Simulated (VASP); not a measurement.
# Vibrations of EuTiO3 at several levels of theory, part 3 of 4

Aim: the vibrations of EuTiO3 at the zone centre, at several levels of theory. The starting structure is a measured crystal structure from the Crystallography Open Database. These runs hold a net moment, 7.0 μB a cell; experiment finds antiferromagnetic order in this phase at low temperature (arxiv:0706.1882), so these aren't the modes of its ground state.

VASP 6.6.1.

Results so far: LDA+U (Eu f 6 eV, Ti d 4 eV) T1u (3) 609.5 cm⁻¹; LDA+U (Eu f 6 eV, Ti d 4 eV) at the measured cell T1u (3) 585.0 cm⁻¹.

### 4. Modes with PBEsol+U (Eu f 6 eV, Ti d 4 eV)

Level of this step: PBEsol, DFT+U (Eu f 6 eV, Ti d 4 eV), spin-polarised from a ferromagnetic start; plane waves and PAW (Eu, Ti_sv, O) (VASP).

PBEsol restores the gradient expansion of exchange and is tuned for the cells of solids. The cell comes from a relaxation at this level, not shown (60.18 Å³).

The input, INCAR:

```
SYSTEM = EuTiO3
PREC = Accurate
ENCUT = 520
EDIFF = 1E-08
NELM = 150
ISMEAR = 0
SIGMA = 0.03
LREAL = .FALSE.
ALGO = Normal
GGA = PS
NBANDS = 37
ISPIN = 2
MAGMOM = 7 1 0 0 0
LDAU = .TRUE.
LDAUTYPE = 2
LDAUL = 3 2 -1
LDAUU = 6 4 0
LDAUJ = 0 0 0
LDAUPRINT = 1
LASPH = .TRUE.
LMAXMIX = 6
AMIX = 0.2
BMIX = 1E-04
AMIX_MAG = 0.8
BMIX_MAG = 1E-04
LORBIT = 11
LWAVE = .FALSE.
LCHARG = .FALSE.
KPAR = 8
IBRION = 6
NFREE = 2
POTIM = 0.015
NSW = 1
ISIF = 2
```

The input, POSCAR:

```
EuTiO3
1.0
    3.9187133987      0.0000000000      0.0000000000
    0.0000000000      3.9187133987      0.0000000000
    0.0000000000      0.0000000000      3.9187133987
Eu Ti O
1 1 3
Direct
    0.0000000000      0.0000000000      0.0000000000
    0.5000000000      0.5000000000      0.5000000000
    0.5000000000      0.0000000000      0.5000000000
    0.0000000000      0.5000000000      0.5000000000
    0.5000000000      0.5000000000      0.0000000000
```

The input, KPOINTS:

```
Automatic mesh
0
Gamma
6 6 6
0 0 0
```

Potentials, in the order of the species: Eu, Ti_sv and O (PBE family, release 64).

Launch:

```sh
mpirun -np 8 vasp_std
```

Output:

```text
[banner, memory and clock lines left out]
running    8 mpi-ranks, on    1 nodes
[...]
[... a notice as in an earlier step ...]

 [... a notice as in an earlier step ...]

 LDA part: xc-table for (Slater+PW92), standard interpolation
 POSCAR, INCAR and KPOINTS ok, starting setup
[...]
entering main loop
       N       E                     dE             d eps       ncg     rms          rms(c)
DAV:   1     0.476918977262E+03    0.47692E+03   -0.20134E+04  4451   0.511E+03
DAV:   2     0.238938116163E+02   -0.45303E+03   -0.38677E+03  4239   0.774E+02
DAV:   3    -0.446779711161E+02   -0.68572E+02   -0.67068E+02  4751   0.194E+02
DAV:   4    -0.509138249083E+02   -0.62359E+01   -0.61990E+01  5652   0.463E+01
[...]
DAV:  23    -0.482552263645E+02   -0.29755E-07   -0.30001E-07  5051   0.373E-03    0.206E-03
DAV:  24    -0.482552263807E+02   -0.16135E-07   -0.28133E-08  3312   0.183E-03    0.148E-03
DAV:  25    -0.482552263770E+02    0.36898E-08   -0.44628E-08  4065   0.250E-03
   1 F= -.48255226E+02 E0= -.48255226E+02  d E =-.818479E-15  mag=     7.0000
[... from here on, the cycles between the ionic steps are left out ...]
   2 F= -.48254931E+02 E0= -.48254931E+02  d E =-.850283E-15  mag=     7.0000
   3 F= -.48254931E+02 E0= -.48254931E+02  d E =-.849877E-15  mag=     7.0000
   4 F= -.48254259E+02 E0= -.48254259E+02  d E =-.632502E-15  mag=     7.0000
   5 F= -.48254259E+02 E0= -.48254259E+02  d E =-.632038E-15  mag=     7.0000
   6 F= -.48254817E+02 E0= -.48254817E+02  d E =-.812791E-15  mag=     7.0000
   7 F= -.48254817E+02 E0= -.48254817E+02  d E =-.815449E-15  mag=     7.0000
   8 F= -.48253438E+02 E0= -.48253438E+02  d E =-.662500E-15  mag=     7.0000
   9 F= -.48253438E+02 E0= -.48253438E+02  d E =-.661476E-15  mag=     7.0000
 Finite differences progress:
  Degree of freedom:   4/  4
  Displacement:        2/  2
  Total:               8/  8
```

Elapsed: 2.7 min, on 8 MPI ranks of Intel Xeon 6975P-C (Granite Rapids), shared host; peak memory 4.1 GiB; 17 min of CPU time.

OUTCAR, selected parts (step 4):

```text
  Total        0.0101550      0.0252195      0.0101550      0.0000000      0.0000000      0.0000000
  in kB        0.2703703      0.6714551      0.2703703      0.0000000      0.0000000      0.0000000
  external PRESSURE =       0.4040652 kB  Pullay stress =       0.0000000 kB

 POSITION                                       TOTAL-FORCE (eV/Angst)
 -----------------------------------------------------------------------------------
      0.00000      0.00000      0.00000        -0.000000     -0.014440      0.000000
      1.95936      1.95936      1.95936        -0.000000     -0.077928      0.000000
      1.95936     -0.01500      1.95936         0.000000      0.238602      0.000000
      0.00000      1.95936      1.95936         0.000000     -0.073117      0.000000
      1.95936      1.95936      0.00000         0.000000     -0.073117      0.000000
 -----------------------------------------------------------------------------------
    total drift:                               -0.000000      0.000214     -0.000000

  FREE ENERGIE OF THE ION-ELECTRON SYSTEM (eV)
  ---------------------------------------------------
  free  energy   TOTEN  =       -48.2534377030 eV

  energy  without entropy=      -48.2534377030  energy(sigma->0) =      -48.25343770

 magnetization (x)
# of ion       s       p       d       f       tot
--------------------------------------------------
    1       -0.015  -0.108   0.033   6.807   6.717
    2        0.000   0.001   0.043   0.000   0.045
    3       -0.001  -0.020   0.000   0.000  -0.020
    4       -0.001  -0.020   0.000   0.000  -0.020
    5       -0.001  -0.020   0.000   0.000  -0.020
--------------------------------------------------
tot         -0.016  -0.167   0.077   6.807   6.701

[... 1 part as in an earlier step ...]

[... 2 further parts left out ...]
[key lines of the parts left out:]
E-fermi :   5.7542
```

With PBEsol+U (Eu f 6 eV, Ti d 4 eV) the modes are T1u (3) 576.7, T1u (2) 244.7, T2u 217.8, T1u (1) 88.9 cm⁻¹; the largest shift is -32.8 cm⁻¹, in T1u (3), from LDA+U (Eu f 6 eV, Ti d 4 eV).

### 5. Modes with PBE+U (Eu f 6 eV, Ti d 4 eV)

PBE, the usual starting point, adds the gradient of the density. The cell comes from a relaxation at this level, not shown (62.42 Å³).

INCAR, as its differences from that of step 4:

```diff
@@ -9,3 +9,3 @@
 ALGO = Normal
-GGA = PS
+GGA = PE
 NBANDS = 37
```

POSCAR, as its differences from that of step 4:

```diff
@@ -2,5 +2,5 @@
 1.0
-    3.9187133987      0.0000000000      0.0000000000
-    0.0000000000      3.9187133987      0.0000000000
-    0.0000000000      0.0000000000      3.9187133987
+    3.9667407802      0.0000000000      0.0000000000
+    0.0000000000      3.9667407802      0.0000000000
+    0.0000000000      0.0000000000      3.9667407802
 Eu Ti O
```

KPOINTS is that of step 4.

Launch:

```sh
mpirun -np 8 vasp_std
```

Output:

```text
[banner, memory and clock lines left out]
running    8 mpi-ranks, on    1 nodes
[...]
[... a notice as in an earlier step ...]

 LDA part: xc-table for (Slater+PW92), standard interpolation
 POSCAR, INCAR and KPOINTS ok, starting setup
[...]
entering main loop
       N       E                     dE             d eps       ncg     rms          rms(c)
DAV:   1     0.484430963958E+03    0.48443E+03   -0.20273E+04  4458   0.518E+03
DAV:   2     0.273188154590E+02   -0.45711E+03   -0.39537E+03  4292   0.783E+02
DAV:   3    -0.433907223392E+02   -0.70710E+02   -0.69240E+02  4706   0.196E+02
DAV:   4    -0.497557178534E+02   -0.63650E+01   -0.63278E+01  5579   0.469E+01
[...]
DAV:  26    -0.463904595842E+02    0.11052E-06   -0.22829E-07  4532   0.519E-03    0.133E-02
DAV:  27    -0.463904595670E+02    0.17209E-07   -0.18671E-08  2966   0.128E-03    0.479E-03
DAV:  28    -0.463904595654E+02    0.15907E-08   -0.43426E-09  2151   0.969E-04
   1 F= -.46390460E+02 E0= -.46390460E+02  d E =-.490007E-23  mag=     7.0000
[... from here on, the cycles between the ionic steps are left out ...]
   2 F= -.46390171E+02 E0= -.46390171E+02  d E =-.452333E-23  mag=     7.0000
   3 F= -.46390171E+02 E0= -.46390171E+02  d E =-.451950E-23  mag=     7.0000
   4 F= -.46389720E+02 E0= -.46389720E+02  d E =-.408295E-23  mag=     7.0000
   5 F= -.46389720E+02 E0= -.46389720E+02  d E =-.407114E-23  mag=     7.0000
   6 F= -.46390035E+02 E0= -.46390035E+02  d E =-.484984E-23  mag=     7.0000
   7 F= -.46390035E+02 E0= -.46390035E+02  d E =-.485369E-23  mag=     7.0000
   8 F= -.46388961E+02 E0= -.46388961E+02  d E =-.402381E-23  mag=     7.0000
   9 F= -.46388961E+02 E0= -.46388961E+02  d E =-.402088E-23  mag=     7.0000
 Finite differences progress:
  Degree of freedom:   4/  4
  Displacement:        2/  2
  Total:               8/  8
```

Wall time 3.6 min (8 MPI ranks); peak memory 4.2 GiB.

From OUTCAR (step 5):

```text
  Total        0.0029111      0.0161227      0.0029111      0.0000000      0.0000000     -0.0000000
  in kB        0.0747246      0.4138532      0.0747246      0.0000000      0.0000000     -0.0000000
  external PRESSURE =       0.1877675 kB  Pullay stress =       0.0000000 kB

 POSITION                                       TOTAL-FORCE (eV/Angst)
 -----------------------------------------------------------------------------------
      0.00000      0.00000      0.00000         0.000000     -0.014076      0.000000
      1.98337      1.98337      1.98337         0.000000     -0.043051      0.000000
      1.98337     -0.01500      1.98337        -0.000000      0.200069      0.000000
      0.00000      1.98337      1.98337         0.000000     -0.071471      0.000000
      1.98337      1.98337      0.00000         0.000000     -0.071471      0.000000
 -----------------------------------------------------------------------------------
    total drift:                               -0.000000     -0.000058     -0.000000

  FREE ENERGIE OF THE ION-ELECTRON SYSTEM (eV)
  ---------------------------------------------------
  free  energy   TOTEN  =       -46.3889610415 eV

  energy  without entropy=      -46.3889610415  energy(sigma->0) =      -46.38896104

 magnetization (x)
# of ion       s       p       d       f       tot
--------------------------------------------------
    1       -0.018  -0.123   0.031   6.822   6.712
    2        0.000   0.001   0.036   0.000   0.037
    3       -0.000  -0.018   0.000   0.000  -0.019
    4       -0.000  -0.018   0.000   0.000  -0.019
    5       -0.000  -0.018   0.000   0.000  -0.019
--------------------------------------------------
tot         -0.019  -0.177   0.067   6.822   6.693

[... 1 part as in an earlier step ...]

[... 2 further parts left out ...]
[key lines of the parts left out:]
E-fermi :   5.5233
```

With PBE+U (Eu f 6 eV, Ti d 4 eV) the modes are T1u (3) 539.4, T2u 223.5, T1u (2) 221.3, T1u (1) 85.7 cm⁻¹; the largest shift is -70.1 cm⁻¹, in T1u (3), from LDA+U (Eu f 6 eV, Ti d 4 eV).

### 6. Modes with PBEsol + D3(BJ)+U (Eu f 6 eV, Ti d 4 eV)

D3 with Becke-Johnson damping keeps a finite attraction at short range. The cell comes from a relaxation at this level, not shown (59.01 Å³).

INCAR, as its differences from that of step 5:

```diff
@@ -9,3 +9,4 @@
 ALGO = Normal
-GGA = PE
+GGA = PS
+IVDW = 12
 NBANDS = 37
```

POSCAR, as its differences from that of step 5:

```diff
@@ -2,5 +2,5 @@
 1.0
-    3.9667407802      0.0000000000      0.0000000000
-    0.0000000000      3.9667407802      0.0000000000
-    0.0000000000      0.0000000000      3.9667407802
+    3.8932516064      0.0000000000      0.0000000000
+    0.0000000000      3.8932516064      0.0000000000
+    0.0000000000      0.0000000000      3.8932516064
 Eu Ti O
```

KPOINTS is that of step 5.

Launch:

```sh
mpirun -np 8 vasp_std
```

Output:

```text
[... set-up lines as in an earlier step ...]
 entering main loop
       N       E                     dE             d eps       ncg     rms          rms(c)
DAV:   1     0.477257347132E+03    0.47726E+03   -0.20246E+04  4472   0.520E+03
DAV:   2     0.231315689568E+02   -0.45413E+03   -0.39215E+03  4304   0.772E+02
DAV:   3    -0.449424658367E+02   -0.68074E+02   -0.66675E+02  4720   0.193E+02
DAV:   4    -0.509429563823E+02   -0.60005E+01   -0.59678E+01  5655   0.450E+01
[...]
DAV:  23    -0.482399662274E+02   -0.34122E-07   -0.11981E-07  4790   0.242E-03    0.404E-03
DAV:  24    -0.482399662424E+02   -0.14947E-07   -0.37313E-08  3999   0.250E-03    0.359E-03
DAV:  25    -0.482399662438E+02   -0.14479E-08   -0.16330E-08  2678   0.248E-03
   1 F= -.49580525E+02 E0= -.49580525E+02  d E =-.539831E-15  mag=     7.0000
[... from here on, the cycles between the ionic steps are left out ...]
   2 F= -.49580186E+02 E0= -.49580186E+02  d E =-.550680E-15  mag=     7.0000
   3 F= -.49580186E+02 E0= -.49580186E+02  d E =-.549864E-15  mag=     7.0000
   4 F= -.49579412E+02 E0= -.49579412E+02  d E =-.404388E-15  mag=     7.0000
   5 F= -.49579412E+02 E0= -.49579412E+02  d E =-.404269E-15  mag=     7.0000
   6 F= -.49580111E+02 E0= -.49580111E+02  d E =-.527436E-15  mag=     7.0000
   7 F= -.49580111E+02 E0= -.49580111E+02  d E =-.528520E-15  mag=     7.0000
   8 F= -.49578532E+02 E0= -.49578532E+02  d E =-.427402E-15  mag=     7.0000
   9 F= -.49578532E+02 E0= -.49578532E+02  d E =-.426931E-15  mag=     7.0000
 Finite differences progress:
  Degree of freedom:   4/  4
  Displacement:        2/  2
  Total:               8/  8
```

The job ended after 3.2 min (8 MPI ranks; peak memory 4.1 GiB; 20 min of CPU time).

From OUTCAR (step 6):

```text
 Edisp (eV)   -1.34056

 Edisp (eV)   -1.34056

  Total      -0.00176     0.01412    -0.00176     0.00000     0.00000    -0.00000
  in kB      -0.04776     0.38348    -0.04776     0.00000     0.00000    -0.00000
  external pressure =        0.10 kB  Pullay stress =        0.00 kB

 POSITION                                       TOTAL-FORCE (eV/Angst)
 -----------------------------------------------------------------------------------
      0.00000      0.00000      0.00000        -0.000000     -0.014360      0.000000
      1.94663      1.94663      1.94663         0.000000     -0.101070      0.000000
      1.94663     -0.01500      1.94663        -0.000000      0.265779      0.000000
      0.00000      1.94663      1.94663         0.000000     -0.075175      0.000000
      1.94663      1.94663      0.00000         0.000000     -0.075175      0.000000
 -----------------------------------------------------------------------------------
    total drift:                               -0.000000      0.000378     -0.000000

  FREE ENERGIE OF THE ION-ELECTRON SYSTEM (eV)
  ---------------------------------------------------
  free  energy   TOTEN  =       -49.5785318444 eV

  energy  without entropy=      -49.5785318444  energy(sigma->0) =      -49.57853184

 magnetization (x)
# of ion       s       p       d       f       tot
--------------------------------------------------
    1       -0.015  -0.108   0.034   6.804   6.715
    2        0.000   0.001   0.045   0.000   0.046
    3       -0.001  -0.020   0.000   0.000  -0.020
    4       -0.001  -0.020   0.000   0.000  -0.020
    5       -0.001  -0.020   0.000   0.000  -0.020
--------------------------------------------------
tot         -0.016  -0.167   0.079   6.804   6.700

[... 1 part as in an earlier step ...]

[... 2 further parts left out ...]
[key lines of the parts left out:]
E-fermi :   5.9674
```

With PBEsol + D3(BJ)+U (Eu f 6 eV, Ti d 4 eV) the modes are T1u (3) 604.6, T1u (2) 253.9, T2u 218.4, T1u (1) 100.3 cm⁻¹; the largest shift is +7.2 cm⁻¹, in T1u (1), from LDA+U (Eu f 6 eV, Ti d 4 eV).

### 7. Modes with r2SCAN+U (Eu f 6 eV, Ti d 4 eV)

r2SCAN adds the kinetic-energy density, costs more than a GGA and is run with LASPH. The cell comes from a relaxation at this level, not shown (61.06 Å³).

INCAR, as its differences from that of step 6:

```diff
@@ -9,4 +9,4 @@
 ALGO = Normal
-GGA = PS
-IVDW = 12
+METAGGA = R2SCAN
+LASPH = .TRUE.
 NBANDS = 37
@@ -20,3 +20,2 @@
 LDAUPRINT = 1
-LASPH = .TRUE.
 LMAXMIX = 6
```

POSCAR, as its differences from that of step 6:

```diff
@@ -2,5 +2,5 @@
 1.0
-    3.8932516064      0.0000000000      0.0000000000
-    0.0000000000      3.8932516064      0.0000000000
-    0.0000000000      0.0000000000      3.8932516064
+    3.9377774019      0.0000000000      0.0000000000
+    0.0000000000      3.9377774019      0.0000000000
+    0.0000000000      0.0000000000      3.9377774019
 Eu Ti O
```

KPOINTS is that of step 6.

Launch:

```sh
mpirun -np 8 vasp_std
```

Output:

```text
[banner, memory and clock lines left out]
running    8 mpi-ranks, on    1 nodes
[...]
[... a notice as in an earlier step ...]

 [... a notice as in an earlier step ...]

 LDA part: xc-table for (None), standard interpolation
 POSCAR, INCAR and KPOINTS ok, starting setup
[...]
entering main loop
       N       E                     dE             d eps       ncg     rms          rms(c)
DAV:   1     0.445207747132E+03    0.44521E+03   -0.20844E+04  4504   0.514E+03
DAV:   2    -0.240475958859E+02   -0.46926E+03   -0.40751E+03  4311   0.770E+02
DAV:   3    -0.933997524853E+02   -0.69352E+02   -0.68000E+02  4872   0.200E+02
DAV:   4    -0.100198316014E+03   -0.67986E+01   -0.67485E+01  5738   0.467E+01
[...]
DAV:  25    -0.845621131654E+02   -0.37274E-07   -0.21046E-09  2091   0.880E-04    0.530E-04
DAV:  26    -0.845621132105E+02   -0.45116E-07   -0.30605E-09  2177   0.123E-03    0.287E-04
DAV:  27    -0.845621132081E+02    0.23419E-08   -0.15711E-09  2022   0.833E-04
   1 F= -.84562113E+02 E0= -.84562113E+02  d E =-.375730E-16  mag=     7.0000
[... from here on, the cycles between the ionic steps are left out ...]
   2 F= -.84561747E+02 E0= -.84561747E+02  d E =-.322654E-16  mag=     7.0000
   3 F= -.84561747E+02 E0= -.84561747E+02  d E =-.323121E-16  mag=     7.0000
   4 F= -.84561104E+02 E0= -.84561104E+02  d E =-.321711E-16  mag=     7.0000
   5 F= -.84561105E+02 E0= -.84561105E+02  d E =-.321907E-16  mag=     7.0000
   6 F= -.84561640E+02 E0= -.84561640E+02  d E =-.373695E-16  mag=     7.0000
   7 F= -.84561640E+02 E0= -.84561640E+02  d E =-.373793E-16  mag=     7.0000
   8 F= -.84560346E+02 E0= -.84560346E+02  d E =-.325336E-16  mag=     7.0000
   9 F= -.84560346E+02 E0= -.84560346E+02  d E =-.325382E-16  mag=     7.0000
 Finite differences progress:
  Degree of freedom:   4/  4
  Displacement:        2/  2
  Total:               8/  8
```

Elapsed: 8.9 min, on 8 MPI ranks; peak memory 4.2 GiB.

From OUTCAR (step 7):

```text
  Total        0.0139168      0.0302154      0.0139168      0.0000000      0.0000000      0.0000000
  in kB        0.3651699      0.7928409      0.3651699      0.0000000      0.0000000      0.0000000
  external PRESSURE =       0.5077269 kB  Pullay stress =       0.0000000 kB

 POSITION                                       TOTAL-FORCE (eV/Angst)
 -----------------------------------------------------------------------------------
      0.00000      0.00000      0.00000        -0.000000     -0.017525     -0.000000
      1.96889      1.96889      1.96889        -0.000000     -0.063699     -0.000000
      1.96889     -0.01500      1.96889         0.000000      0.235527      0.000000
      0.00000      1.96889      1.96889        -0.000000     -0.077152     -0.000000
      1.96889      1.96889      0.00000        -0.000000     -0.077152     -0.000000
 -----------------------------------------------------------------------------------
    total drift:                               -0.000000      0.005818     -0.000000

  FREE ENERGIE OF THE ION-ELECTRON SYSTEM (eV)
  ---------------------------------------------------
  free  energy   TOTEN  =       -84.5603460053 eV

  energy  without entropy=      -84.5603460053  energy(sigma->0) =      -84.56034601

 magnetization (x)
# of ion       s       p       d       f       tot
--------------------------------------------------
    1       -0.030  -0.202   0.029   6.840   6.637
    2        0.000   0.001   0.027   0.000   0.028
    3       -0.001  -0.022   0.000   0.000  -0.023
    4       -0.001  -0.022   0.000   0.000  -0.023
    5       -0.001  -0.022   0.000   0.000  -0.023
--------------------------------------------------
tot         -0.032  -0.268   0.056   6.840   6.597

[... 1 part as in an earlier step ...]

[... 2 further parts left out ...]
[key lines of the parts left out:]
E-fermi :   5.5361
```

With r2SCAN+U (Eu f 6 eV, Ti d 4 eV) the modes are T1u (3) 577.2, T1u (2) 256.8, T2u 241.6, T1u (1) 107.0 cm⁻¹; the largest shift is -32.3 cm⁻¹, in T1u (3), from LDA+U (Eu f 6 eV, Ti d 4 eV).

(Part 3 of 4 ends here.)

[Lines on the potential files, build, host, timing and source positions are cut from VASP's logs without a mark.]

[Logs are printed without paths, hosts, clocks, repeated set-up lines and the standing remarks that a program may print on its own settings, such as how far it seeks lower states.]

[Hosts, paths, dates, database ids (printed as entryN), source tags and the programs' standing remarks are cut or masked in the printed files.]
